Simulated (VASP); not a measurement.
## K2Se: density of states with LDA

K2Se:

```xyz
3
Lattice="0.0000 3.8380 3.8380 3.8380 0.0000 3.8380 3.8380 3.8380 0.0000" Properties=species:S:1:pos:R:3 pbc="T T T"
Se    0.0000    0.0000    0.0000
K     5.7570    5.7570    5.7570
K     1.9190    1.9190    1.9190
```

```
Program                 : VASP 6.6.1
Task                    : density of states
Functional              : LDA
Potentials or basis     : VASP PAW LDA potentials, release 64 (Se_GW, K_sv_GW)
Cutoff                  : 600 eV
k mesh                  : 5 × 5 × 5
Occupations             : gaussian, width 0.01 eV
Spin                    : spin-orbit coupling, no magnetisation
k mesh for the DOS      : 8 × 8 × 8
Occupations for the DOS : tetrahedron
Further INCAR settings  : ALGO = Fast; EDIFF = 1e-07; NBANDS = 37
```

```
Valence electrons inside the program's atomic spheres : Se 3.79; K 8.06
```

It took 22 min on 1 thread of AMD EPYC 7R43 64-Core Processor (Zen 3), on a shared host, peak memory 0.57 GiB.
